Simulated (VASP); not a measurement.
# CeO2 (Fm-3m) in VASP: settings compared

CeO2 is run at these levels: LDA, PBE; tasks: single point.

Everything below comes from runs of VASP 6.6.1. Logs are shortened: lines on timing, memory, paths and dates and some standing lists are left out, and cuts for length are marked.

## 1. The cell of the first run

It takes space group Fm-3m (No. 225, cubic). Conventional cell: a = 5.407 Å, b = 5.407 Å, c = 5.407 Å, α = 90.00°, β = 90.00°, γ = 90.00°. Within 3.1 Å of Ce (site symmetry m-3m) lie 8 O at 2.34 Å. Within 3.1 Å of O (site symmetry -43m) lie 4 Ce at 2.34 Å and 6 O at 2.70 Å.

## 2. Single point, LDA, collinear spin, ferromagnetic start

Input file INCAR:

```
SYSTEM = CeO2
ALGO     = Normal         ! electronic algorithm
EDIFF    = 1E-7           ! SCF threshold, eV
ENCUT    = 520            ! plane-wave cutoff, eV
GGA      = CA             ! functional
ISIF     = 2              ! what is computed and relaxed
ISMEAR   = -1             ! smearing method
ISPIN    = 2              ! spin polarisation
LASPH    = .TRUE.         ! aspherical terms in the spheres
LCHARG   = .FALSE.        ! write CHGCAR
LMAXMIX  = 6              ! l up to which the mixer works
LORBIT   = 11             ! projections on sites
LREAL    = .FALSE.        ! projectors in reciprocal space
LWAVE    = .FALSE.        ! write WAVECAR
MAGMOM   = 1 0 0          ! initial moments
NBANDS   = 23             ! bands
NELM     = 150            ! most SCF steps
PREC     = Accurate       ! precision mode
SIGMA    = 0.05           ! smearing width, eV
```

Input file KPOINTS:

```
k-points
0
G
  9 9 9
  0 0 0
```

Input file POSCAR:

```
CeO2
1.0
    0.0000000000      2.7036500000      2.7036500000
    2.7036500000      0.0000000000      2.7036500000
    2.7036500000      2.7036500000      0.0000000000
Ce O
1 2
Direct
    0.0000000000      0.0000000000      0.0000000000
    0.7500000000      0.7500000000      0.7500000000
    0.2500000000      0.2500000000      0.2500000000
```

Potentials or basis: VASP PAW LDA potentials, release 64 (Ce, O).

Command:

```
$ cat potpaw_LDA.64/Ce/POTCAR potpaw_LDA.64/O/POTCAR > POTCAR
$ mpirun -np 1 vasp_std > vasp.out
```

OUTCAR:

```text
SYSTEM = CeO2
   EDIFF = 1E-7
   ENCUT = 520
   GGA = CA
   ISIF = 2
   ISMEAR = -1
   ISPIN = 2
   LASPH = .TRUE.
   LORBIT = 11
   LREAL = .FALSE.
   NELM = 150
   PREC = Accurate

 ion  position               nearest neighbor table
   1  0.000  0.000  0.000-   2 2.34   2 2.34   2 2.34   2 2.34   3 2.34   3 2.34   3 2.34   3 2.34

   2  0.750  0.750  0.750-   1 2.34   1 2.34   1 2.34   1 2.34
   3  0.250  0.250  0.250-   1 2.34   1 2.34   1 2.34   1 2.34

  LATTYP: Found a face centered cubic cell.
 ALAT       =     5.4073000000

  Lattice vectors:

 A1 = (   0.0000000000,   2.7036500000,   2.7036500000)
 A2 = (   2.7036500000,   0.0000000000,   2.7036500000)
 A3 = (   2.7036500000,   2.7036500000,   0.0000000000)

Analysis of symmetry for initial positions (statically):
=====================================================================
 Subroutine PRICEL returns:
 Original cell was already a primitive cell.

 Routine SETGRP: Setting up the symmetry group for a
 face centered cubic supercell.

 Subroutine GETGRP returns: Found 48 space group operations
 (whereof 48 operations were pure point group operations)
 out of a pool of 48 trial point group operations.

The static configuration has the point symmetry O_h .

Analysis of symmetry for dynamics (positions and initial velocities):
=====================================================================
 Subroutine PRICEL returns:
 Original cell was already a primitive cell.

 Routine SETGRP: Setting up the symmetry group for a
 face centered cubic supercell.

 Subroutine GETGRP returns: Found 48 space group operations
 (whereof 48 operations were pure point group operations)
 out of a pool of 48 trial point group operations.

The dynamic configuration has the point symmetry O_h .

Analysis of structural, dynamic, and magnetic symmetry:
=====================================================================
 Subroutine PRICEL returns:
 Original cell was already a primitive cell.

 Routine SETGRP: Setting up the symmetry group for a
 face centered cubic supercell.

 Subroutine GETGRP returns: Found 48 space group operations
 (whereof 48 operations were pure point group operations)
 out of a pool of 48 trial point group operations.

The overall configuration has the point symmetry O_h .

 Subroutine INISYM returns: Found 48 space group operations
 (whereof 48 operations are pure point group operations),
[... 116 lines left out ...]
   IMIX   =      4    mixing-type and parameters
     AMIX     =   0.40;   BMIX     =  1.00
     AMIX_MAG =   1.60;   BMIX_MAG =  1.00
  volume/ion in A,a.u.               =      13.18        88.91
  Fermi-wavevector in a.u.,A,eV,Ry     =   1.386282  2.619692 26.147357  1.921777
  Thomas-Fermi vector in A             =   2.510612
   LORBIT       =     11    0 simple, 1 ext, 2 COOP (PROOUT), +10 PAW based schemes
   GGA     = CA    functional components
   LHFCALC =     F    Hartree Fock is set to
   AEXX    =    0.0000 exact exchange contribution
   IVDW    =     0    specifies the selected vdW correction
   LEPSILON=     F    determine dielectric tensor
   LRPA    =     F    only Hartree local field effects (RPA)
 spin polarized calculation
  energy-cutoff  :      520.00
  volume of cell :       39.53
 maximum number of plane-waves:      1075
   NGX = 15   NGY = 15   NGZ = 15

 number of electron      23.9999995 magnetization       0.0000588

 number of electron      23.9999995 magnetization      -0.0000044

 Free energy of the ion-electron system (eV)
  ---------------------------------------------------
  ext. energy  EPLUGINS =         0.00000000
  ---------------------------------------------------
  free energy    TOTEN  =       -28.84056279 eV

  energy without entropy =      -28.84056279  energy(sigma->0) =      -28.84056279

 E-fermi :   5.8902     XC(G=0): -11.8260

 val. band max:        4.9469580868   @ k =  -0.3333   0.2222   0.0000
 cond. band min:       6.8872242138   @ k =  -0.4444   0.1111   0.0000
 fundamental gap:      1.9402661270
 Fermi energy:         5.8902065043

 spin component 1

 k-point     1 :       0.0000    0.0000    0.0000
  band No.  band energies     occupation
      1     -27.1738      1.00000
      2     -11.0395      1.00000
      3     -10.0405      1.00000
      4      -9.3885      1.00000
      5      -9.3885      1.00000
      6      -9.3885      1.00000
[... 613 lines left out ...]
     22      13.5384      0.00000
     23      15.6983      0.00000

 [... further k-points ...]

 spin component 2

 k-point     1 :       0.0000    0.0000    0.0000
  band No.  band energies     occupation
      1     -27.1738      1.00000
      2     -11.0395      1.00000
      3     -10.0405      1.00000
      4      -9.3885      1.00000
      5      -9.3885      1.00000
      6      -9.3885      1.00000
[... 613 lines left out ...]
     22      13.5384      0.00000
     23      15.6983      0.00000

 [... further k-points ...]
[... 5 lines left out ...]
  --------------------------------------------------------------------------------------
  -------------------------------------------------------------------------------------
  Total       -1.1978746     -1.1978746     -1.1978746      0.0000000      0.0000000     -0.0000000
  in kB      -48.5557363    -48.5557363    -48.5557363      0.0000000      0.0000000     -0.0000000
  external PRESSURE =     -48.5557363 kB  Pullay stress =       0.0000000 kB

 VOLUME and BASIS-vectors are now :
 -----------------------------------------------------------------------------
  energy-cutoff  :      520.00
  volume of cell :       39.53
      direct lattice vectors                 reciprocal lattice vectors
     0.000000000  2.703650000  2.703650000    -0.184935180  0.184935180  0.184935180
     2.703650000  0.000000000  2.703650000     0.184935180 -0.184935180  0.184935180
     2.703650000  2.703650000  0.000000000     0.184935180  0.184935180 -0.184935180

 POSITION                                       TOTAL-FORCE (eV/Angst)
 -----------------------------------------------------------------------------------
      0.00000      0.00000      0.00000         0.000000      0.000000     -0.000000
      4.05548      4.05548      4.05548         0.000000      0.000000      0.000000
      1.35183      1.35183      1.35183        -0.000000     -0.000000     -0.000000
 -----------------------------------------------------------------------------------
    total drift:                                0.000000      0.000000      0.000000

  FREE ENERGIE OF THE ION-ELECTRON SYSTEM (eV)
  ---------------------------------------------------
  free  energy   TOTEN  =       -28.8405627948 eV

  energy  without entropy=      -28.8405627922  energy(sigma->0) =      -28.84056279

 total charge

# of ion       s       p       d       f       tot
--------------------------------------------------
    1        2.024   5.801   0.904   0.990   9.719
    2        1.566   3.420   0.000   0.000   4.986
    3        1.566   3.420   0.000   0.000   4.986
--------------------------------------------------
tot          5.156  12.641   0.904   0.990  19.691

 magnetization (x)

# of ion       s       p       d       f       tot
--------------------------------------------------
    1       -0.000  -0.000   0.000   0.000  -0.000
    2        0.000  -0.000   0.000   0.000  -0.000
    3        0.000  -0.000   0.000   0.000  -0.000
--------------------------------------------------
tot         -0.000  -0.000   0.000   0.000  -0.000
```

stdout:

```text
POSCAR found type information on POSCAR CeO
 POSCAR found :  2 types and       3 ions
 scaLAPACK will be used
 LDA part: xc-table for (Slater(with rela. corr.)+CA(PZ))
 , standard interpolation
 POSCAR, INCAR and KPOINTS ok, starting setup
 FFT: planning ... GRIDC
 FFT: planning ... GRID_SOFT
 FFT: planning ... GRID
 WAVECAR not read
 entering main loop
```

Wall time 2 min (1 thread of AMD EPYC 7R13 (Zen 3), shared host); peak memory 0.17 GiB.

Results:

```
Free energy                                           : -28.8406 eV
Pressure                                              : -4.9 GPa
Band gap on the k mesh                                : 1.94 eV, indirect (least direct gap 2.00 eV)
Net moment                                            : 0.00 μB per cell
Valence electrons inside the program's atomic spheres : Ce 9.72; O 4.99
```

Levels at points of the mesh, in eV from the valence-band top:
Spin up:
```
           k point  band 8  band 9  band 10  band 11  band 12  band 13  band 14  band 15  band 16  band 17
(0.00, 0.00, 0.00)   -3.90   -3.90    -0.61    -0.61    -0.61     2.24     2.24     2.24     2.52     2.93
```
Spin down:
```tsv
k point	band 8	band 9	band 10	band 11	band 12	band 13	band 14	band 15	band 16	band 17
(0.00, 0.00, 0.00)	-3.90	-3.90	-0.61	-0.61	-0.61	2.24	2.24	2.24	2.52	2.93
```

Caveat: the magnetic or orbital state may not be the lowest; spin-orbit coupling is left out, which moves the levels of the heavy elements; without U or exact exchange the f levels are misplaced, which can shift volumes.

## 3. Single point, LDA, collinear spin, ferromagnetic start (volume scaled by 1.02)

Input file INCAR:

```
SYSTEM = CeO2
PREC = Accurate
ENCUT = 520
EDIFF = 1E-7
ISMEAR = -1
SIGMA = 0.05
LREAL = .FALSE.
LASPH = .TRUE.
NELM = 150
ALGO = Normal
ISIF = 2
LWAVE = .FALSE.
LCHARG = .TRUE.
ISPIN = 2
MAGMOM = 1 0 0
LORBIT = 11
LMAXMIX = 6
GGA = CA
LELF = .TRUE.
LVHAR = .TRUE.
NBANDS = 23
```

Input file KPOINTS:

```
Automatic mesh
0
G
  9 9 9
  0 0 0
```

Input file POSCAR:

```
CeO2
1.0
    0.0000000000      2.7215554887      2.7215554887
    2.7215554887      0.0000000000      2.7215554887
    2.7215554887      2.7215554887      0.0000000000
Ce O
1 2
Direct
    0.0000000000      0.0000000000      0.0000000000
    0.7500000000      0.7500000000      0.7500000000
    0.2500000000      0.2500000000      0.2500000000
```

Potentials or basis: VASP PAW LDA potentials, release 64 (Ce, O).

Command:

```
$ cat potpaw_LDA.64/Ce/POTCAR potpaw_LDA.64/O/POTCAR > POTCAR
$ mpirun -np 1 vasp_std > vasp.out
```

Run time: 2.4 min. Hardware: 1 thread of AMD EPYC 7R13 (Zen 3), shared host; peak memory 0.18 GiB.

Results (log left out):

| Item | Value |
| --- | --- |
| Free energy | -28.8094 eV |
| Pressure | -8.3 GPa |
| Band gap on the k mesh | 1.89 eV, indirect (least direct gap 1.94 eV) |
| Net moment | 0.00 μB per cell |
| Valence electrons inside the program's atomic spheres | Ce 9.68; O 4.98 |

Levels at points of the mesh, in eV from the valence-band top:
Spin up:
| k point | band 10 | band 11 | band 12 | band 13 | band 14 | band 15 |
| --- | --- | --- | --- | --- | --- | --- |
| (0.00, 0.00, 0.00) | -0.57 | -0.57 | -0.57 | 2.16 | 2.16 | 2.16 |
Spin down:
```
           k point  band 10  band 11  band 12  band 13  band 14  band 15
(0.00, 0.00, 0.00)    -0.57    -0.57    -0.57     2.16     2.16     2.16
```

Caveat: the magnetic or orbital state may not be the lowest; spin-orbit coupling is left out, which moves the levels of the heavy elements; without U or exact exchange the f levels are misplaced, which can shift volumes.

## 4. Single point, LDA, collinear spin, ferromagnetic start (volume scaled by 1.06)

Input file INCAR:

```
ALGO     = Normal         # electronic algorithm
EDIFF    = 1E-7           # SCF threshold, eV
ENCUT    = 520            # plane-wave cutoff, eV
ISIF     = 2              # what is computed and relaxed
ISMEAR   = -1             # smearing method
ISPIN    = 2              # spin polarisation
LASPH    = T              # aspherical terms in the spheres
LCHARG   = F              # write CHGCAR
LMAXMIX  = 6              # l up to which the mixer works
LORBIT   = 11             # projections on sites
LREAL    = F              # projectors in reciprocal space
LWAVE    = F              # write WAVECAR
MAGMOM   = 1 0 0          # initial moments
NBANDS   = 23             # bands
NELM     = 150            # most SCF steps
PREC     = Accurate       # precision mode
SIGMA    = 0.05           # smearing width, eV
```

Input file KPOINTS:

```
k-points
0
Gamma
  9 9 9
```

Input file POSCAR:

```
CeO2
1.0
    0.0000000000      2.7566762073      2.7566762073
    2.7566762073      0.0000000000      2.7566762073
    2.7566762073      2.7566762073      0.0000000000
Ce O
1 2
Direct
    0.0000000000      0.0000000000      0.0000000000
    0.7500000000      0.7500000000      0.7500000000
    0.2500000000      0.2500000000      0.2500000000
```

Command:

```
$ cat potpaw_LDA.64/Ce/POTCAR potpaw_LDA.64/O/POTCAR > POTCAR
$ mpirun -np 1 vasp_std > vasp.out
```

It took 2.7 min on 1 thread of AMD EPYC 7R13 (Zen 3), shared host; peak memory 0.18 GiB.

The run converged. Its results:

```
Free energy                                           : -28.7002 eV
Pressure                                              : -14.2 GPa
Band gap on the k mesh                                : 1.78 eV, indirect (least direct gap 1.83 eV)
Net moment                                            : 0.00 μB per cell
Valence electrons inside the program's atomic spheres : Ce 9.60; O 4.96
```

Levels at points of the mesh, in eV from the valence-band top:
Spin up:
```tsv
k point	band 8	band 9	band 10	band 11	band 12	band 13	band 14	band 15	band 16	band 17
(0.00, 0.00, 0.00)	-3.56	-3.56	-0.51	-0.51	-0.51	2.03	2.03	2.03	2.27	2.68
```
Spin down:
```csv
k point,band 8,band 9,band 10,band 11,band 12,band 13,band 14,band 15,band 16,band 17
"(0.00, 0.00, 0.00)",-3.56,-3.56,-0.51,-0.51,-0.51,2.03,2.03,2.03,2.27,2.68
```

Caveat: the magnetic or orbital state may not be the lowest; spin-orbit coupling is left out, which moves the levels of the heavy elements; without U or exact exchange the f levels are misplaced, which can shift volumes. The state reached can hang on the start; a lower one may exist.

## 5. Single point, PBE, collinear spin, ferromagnetic start

Input file INCAR:

```
SYSTEM = CeO2
ALGO = Normal ; EDIFF = 1E-6
ENCUT = 600 ; GGA = PE
GGA_COMPAT = .FALSE. ; ISIF = 2
ISMEAR = 0 ; ISPIN = 2
LASPH = .TRUE. ; LCHARG = .FALSE.
LMAXMIX = 6 ; LORBIT = 11
LREAL = .FALSE. ; LWAVE = .FALSE.
MAGMOM = 1 0 0 ; NBANDS = 23
NELM = 200 ; PREC = Accurate
SIGMA = 0.013000000000000001
```

Input file KPOINTS:

```
k-points
0
G
  9 9 9
  0 0 0
```

Input file POSCAR:

```
CeO2
1.0
    0.0000000000      2.7036500000      2.7036500000
    2.7036500000      0.0000000000      2.7036500000
    2.7036500000      2.7036500000      0.0000000000
Ce O
1 2
Direct
    0.0000000000      0.0000000000      0.0000000000
    0.7500000000      0.7500000000      0.7500000000
    0.2500000000      0.2500000000      0.2500000000
```

Potentials or basis: VASP PAW PBE potentials, release 64 (Ce, O).

Command:

```
$ cat potpaw_PBE.64/Ce/POTCAR potpaw_PBE.64/O/POTCAR > POTCAR
$ mpirun -np 1 vasp_std > vasp.out
```

It took 2.8 min on 1 thread of Intel Xeon 8259CL, shared host; peak memory 0.25 GiB.

Results (log left out):

```yaml
Free_energy: -26.2108 eV
Pressure: 5.8 GPa
Band_gap_on_the_k_mesh: 2.02 eV, indirect (least direct gap 2.08 eV)
Net_moment: 0.00 μB per cell
Valence_electrons_inside_the_program's_atomic_spheres: Ce 9.70; O 5.02
```

Levels at points of the mesh, in eV from the valence-band top:
Spin up:
```csv
k point,band 8,band 9,band 10,band 11,band 12,band 13,band 14,band 15,band 16,band 17
"(0.00, 0.00, 0.00)",-3.85,-3.85,-0.58,-0.58,-0.58,2.33,2.33,2.33,2.58,3.00
```
Spin down:
```csv
k point,band 9,band 10,band 11,band 12,band 13,band 14,band 15,band 16
"(0.00, 0.00, 0.00)",-3.85,-0.58,-0.58,-0.58,2.33,2.33,2.33,2.58
```

Caveat: the magnetic or orbital state may not be the lowest; spin-orbit coupling is left out, which moves the levels of the heavy elements; without U or exact exchange the f levels are misplaced, which can shift volumes.

## 6. Overview

```tsv
level	potentials or basis	cell	cutoff (eV)	smearing	gap on the mesh (eV)	pressure (GPa)	moment (μB)
LDA	VASP PAW LDA potentials, release 64 (Ce, O)	a = 3.824 Å, angles 60.0°, 3 atoms	520	fermi-dirac 0.05 eV	1.94	-4.9	0.00
LDA	VASP PAW LDA potentials, release 64 (Ce, O)	a = 3.849 Å, angles 60.0°, 3 atoms	520	fermi-dirac 0.05 eV	1.89	-8.3	0.00
LDA	VASP PAW LDA potentials, release 64 (Ce, O)	a = 3.899 Å, angles 60.0°, 3 atoms	520	fermi-dirac 0.05 eV	1.78	-14.2	0.00
PBE	VASP PAW PBE potentials, release 64 (Ce, O)	a = 3.824 Å, angles 60.0°, 3 atoms	600	gaussian 0.013 eV	2.02	5.8	0.00
```

Alike in all rows: task single point; spin collinear, ferromagnetic start; k mesh 9 × 9 × 9.

Caveats: the magnetic or orbital state may not be the lowest; spin-orbit coupling is left out, which moves the levels of the heavy elements; without U or exact exchange the f levels are misplaced, which can shift volumes.

Absolute energies hang on the potentials; compare differences alone.
